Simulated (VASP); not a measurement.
# A VASP study of SbMo2N (PBE): structure first, properties next, part 2 of 2

Wanted: the relaxed cell of SbMo2N and its properties. The cell is invented: it takes the structure of COD entry 1539074, MoP (space group 187 there), with some of its atoms replaced by other elements, volume scaled by an estimate. It may not be a known or stable phase.

VASP 6.6.1; PBE, no spin polarisation; plane waves and PAW (Sb, Mo_sv, N); invented cell.

Still holding for the runs below: This run has no spin polarisation, although Mo can carry a moment.

So far. Step 6 (Density of states (PBE)): The finer mesh and the other smearing move the Fermi level by +0.01 eV from the 8×8×4 run, a small shift, which tests the Fermi level alone. Of the states within 0.3 eV of the Fermi level, the largest shares in the PAW spheres are Mo d 74 %. The rest lies in smaller channels or between the spheres. The relaxed cell has a = 3.113, c = 6.919 Å (conventional setting).

## (8) Core levels (PBE)

Core levels shift with the potential at each site, so they tell like atoms on unlike sites apart.

File INCAR:

```
SYSTEM = SbMo2N
PREC = Accurate
ENCUT = 520
EDIFF = 1E-06
NELM = 100
ISMEAR = -1
SIGMA = 0.05
LREAL = .FALSE.
ALGO = Normal
GGA = PE
NBANDS = 25
LORBIT = 11
LWAVE = .FALSE.
LCHARG = .FALSE.
KPAR = 2
ICORELEVEL = 1
```

File POSCAR:

```
SbMo2N
1.0
    3.1132811107      0.0000000000      0.0000000000
   -1.5566405554      2.6961806140      0.0000000000
    0.0000000000      0.0000000000      6.9188880860
Sb Mo N
1 2 1
Direct
    0.3333333300      0.6666666700      0.0000000000
    0.0000000000      0.0000000000      0.3111528614
    0.0000000000      0.0000000000      0.6888471386
    0.3333333300      0.6666666700      0.5000000000
```

File KPOINTS:

```
Automatic mesh
0
Gamma
8 8 4
0 0 0
```

PAW data sets: Sb, Mo_sv and N (PBE family, release 64).

Run with:

```console
$ mpirun -np 2 vasp_std
```

The job ended after 15 s (2 MPI ranks of AMD EPYC 9R14 (Zen 4), shared host; peak memory 0.35 GiB).

These are scalar-relativistic Kohn-Sham levels of the ground state, with no core hole, so they are not binding energies.

This step gave:

| Property | Result |
| --- | --- |
| electronic steps | 14 |
| free energy (TOTEN) | -33.78 eV |
| pressure | -0.08007 GPa |

Kohn-Sham core levels. Core levels, by row:

```
atom  shell  level below the Fermi level (eV)
 Sb1     1s                             30293
 Sb1     2s                              4605
 Sb1     2p                              4133
 Sb1     3s                               899
 Sb1     3p                             745.3
 Sb1     3d                             510.8
 Sb1     4s                             144.3
 Sb1     4p                             97.31
 Sb1     4d                             29.19
 Mo2     1s                             19816
 Mo2     2s                              2797
 Mo2     2p                              2500
 Mo2     3s                             473.7
 Mo2     3p                             376.5
 Mo2     3d                             218.3
 Mo3     1s                             19816
 Mo3     2s                              2797
 Mo3     2p                              2500
 Mo3     3s                             473.7
 Mo3     3p                             376.5
 Mo3     3d                             218.3
  N4     1s                             378.2
```

Atoms of one element give levels within 0.1 eV of each other.

## (9) Independent-particle dielectric function (PBE)

LOPTICS sums transitions from filled to empty bands. The mesh is finer than in the run before. NBANDS is raised for it.

INCAR: that of step 8 with these lines changed.

```diff
@@ -10,3 +10,3 @@
 GGA = PE
-NBANDS = 25
+NBANDS = 51
 LORBIT = 11
@@ -15,2 +15,4 @@
 KPAR = 2
-ICORELEVEL = 1
+LOPTICS = .TRUE.
+NEDOS = 1500
+CSHIFT = 0.1
```

POSCAR is that of step 8.

File KPOINTS:

```
Automatic mesh
0
Gamma
12 12 5
0 0 0
```

Run with:

```console
$ mpirun -np 2 vasp_std
```

The job ended after 50 s (2 MPI ranks; peak memory 0.77 GiB).

These are independent-particle spectra without excitons or local fields, and fine structure depends on the mesh and on CSHIFT. The intraband (Drude) part is not in this spectrum.

Numbers from this step:

| Property | Result |
| --- | --- |
| electronic steps | 13 |
| bands | 51 |
| irreducible k points | 57 |
| free energy (TOTEN) | -33.77 eV |
| energy at zero smearing | -33.76 eV |
| pressure | 7.81e-4 GPa |

The imaginary dielectric function has structure finer than the step of the table below, so its rows give means over 0.5 eV, whole bins alone (the curve runs from 0 to 25.0 eV). Peaks (eV: height): xx 0.14: 50.5, 0.65: 62.3; zz 0.14: 165.

The imaginary dielectric function by photon energy; means over each step:

```
photon energy (eV)     xx     zz
               0.5   47.6   76.9
               1.0   36.0   55.5
               1.5   22.7   47.8
               2.0   17.9   27.1
               2.5   16.1   13.7
               3.0   17.6   12.0
               3.5   15.1   12.8
               4.0   15.2   14.8
               4.5   17.1   12.3
               5.0   17.0   14.5
               5.5   13.5   16.7
               6.0   10.1   12.6
               6.5   8.54   8.30
               7.0   7.30   7.45
               7.5   7.59   7.68
               8.0   6.53   6.19
               8.5   4.81   4.40
               9.0   4.15   3.31
               9.5   3.09   3.01
              10.0   3.03   3.01
              10.5   3.10   2.27
              11.0   2.83   1.82
              11.5   2.63   1.69
              12.0   2.09   1.81
              12.5   1.86   1.60
              13.0   1.69   1.51
              13.5   1.64   1.45
              14.0   1.45   1.36
              14.5   1.32   1.56
              15.0   1.32   1.44
              15.5   1.13   1.20
              16.0   1.16   1.21
              16.5   1.02  0.962
              17.0  0.960  0.852
              17.5   1.00  0.794
              18.0  0.922  0.815
              18.5  0.930  0.754
              19.0  0.884  0.844
              19.5  0.809  0.811
              20.0  0.700  0.804
              20.5  0.582  0.526
              21.0  0.546  0.474
              21.5  0.528  0.468
              22.0  0.568  0.568
              22.5  0.581  0.615
              23.0  0.577  0.645
              23.5  0.546  0.655
              24.0  0.469  0.594
              24.5  0.384  0.481
```

Real dielectric function against photon energy:

```
photon energy (eV)       xx       zz
                 0      133      316
                 1     7.64     21.5
                 2     7.53    -12.1
                 3     7.64     1.65
                 4     5.49     1.97
                 5    -1.48     3.62
                 6    -3.20    -5.97
                 7    -2.73    -3.12
                 8    -4.14    -4.98
                 9    -3.29    -3.52
                10    -2.03    -2.86
                11    -1.72    -1.99
                12    -1.85    -1.45
                13    -1.24   -0.994
                14    -1.13   -0.572
                15   -0.873   -0.964
                16   -0.553   -0.817
                17   -0.364   -0.524
                18   -0.331   -0.282
                19   -0.289   -0.127
                20   -0.299   -0.296
                21  -0.0508  -0.0185
                22    0.125    0.186
                23   0.0954    0.145
                24   0.0743   0.0162
```

## (10) Self-consistent run (PBE), changed input

This run is made with a changed input; what comes of it follows.

File INCAR:

```
SYSTEM = SbMo2N
PREC = Accurate
ENCUT = 520
EDIFF = 1E-06
NELM = 84
ISMEAR = -1
SIGMA = 0.05
LREAL = .FALSE.
ALGO = Normal
GGA = PE
NBANDS = 25
LORBIT = 11
LWAVE = .FALSE.
LCHARG = .FALSE.
KPAR = 2
ISIF = 2
```

File POSCAR:

```
SbMo2N
1.0
    3.1132811107      0.0000000000      0.0000000000
   -1.5566405554      2.6961806140      0.0000000000
    0.0000000000      0.0000000000      6.9188880860
Sb Mo N
1 2 1
Direct
    0.3333300000      0.6666700000      0.0000000000
    0.0000000000      0.0000000000      0.3111500000
    0.0000000000      0.0000000000      0.6888500000
    0.2180800000      0.7908500000      0.0390700000
```

File KPOINTS:

```
Automatic mesh
0
Gamma
8 8 4
0 0 0
```

Run with:

```console
$ mpirun -np 2 vasp_std
```

It took 78 s on 2 MPI ranks; peak memory 0.58 GiB.

The run converged, but on settings that are not sound, so its numbers are not to be trusted.

The fault in the input: overlapping atoms. Two atoms sit far too close; correct POSCAR.

## (11) Outcome

```yaml
relaxed_volume: 14.52 Å³/atom
relaxed_conventional_cell_a_b_c: 3.113, 3.113, 6.919 Å; angles 90.0, 90.0, 120.0°
space_group_after_relaxing_within_0p02_a: P-6m2 (No. 187)
band_gap: none, a metal
dos_at_the_fermi_level: 2.15 states/eV/cell
highest_zone_centre_mode: 404 cm⁻¹
shallowest_level_of_the_frozen_cores: Sb1 4d, 29.2 eV deep
```

What this shows: With PBE, SbMo2N relaxes to 14.52 Å³/atom in space group P-6m2 (held by the symmetry of the run) and comes out as a metal. Bands along the symmetry lines (PBE): Of the bands kept, 2 cross the Fermi level on this path. Zone-centre phonons (PBE): The highest mode in this list at Γ, 404.0 cm⁻¹, is mostly motion of N (92 % of the kinetic energy). Spin-orbit coupling is left out, and with elements this heavy it would split and shift bands near the Fermi level. The k-sampling is coarse for a metal, so the Fermi level, pressures and the shape of the cell carry errors. Magnetism was not tested. Modes at Γ alone can't show that the crystal is stable at other wave vectors. No search among competing phases was made. All values are for a static lattice at zero temperature.

[Lines on the potential files, build, host, timing and source positions are cut from VASP's logs without a mark.]

[Logs are printed without paths, hosts, clocks, repeated set-up lines and the standing remarks that a program may print on its own settings, such as how far it seeks lower states.]

[Hosts, paths, dates, database ids (printed as entryN), source tags and the programs' standing remarks are cut or masked in the printed files.]

[A measured line is paired with the nearest computed mode of its activity, which favours agreement.]

[In band tables of VASP the shares of atoms and orbitals are scaled to a sum of 1 inside the atoms' spheres.]
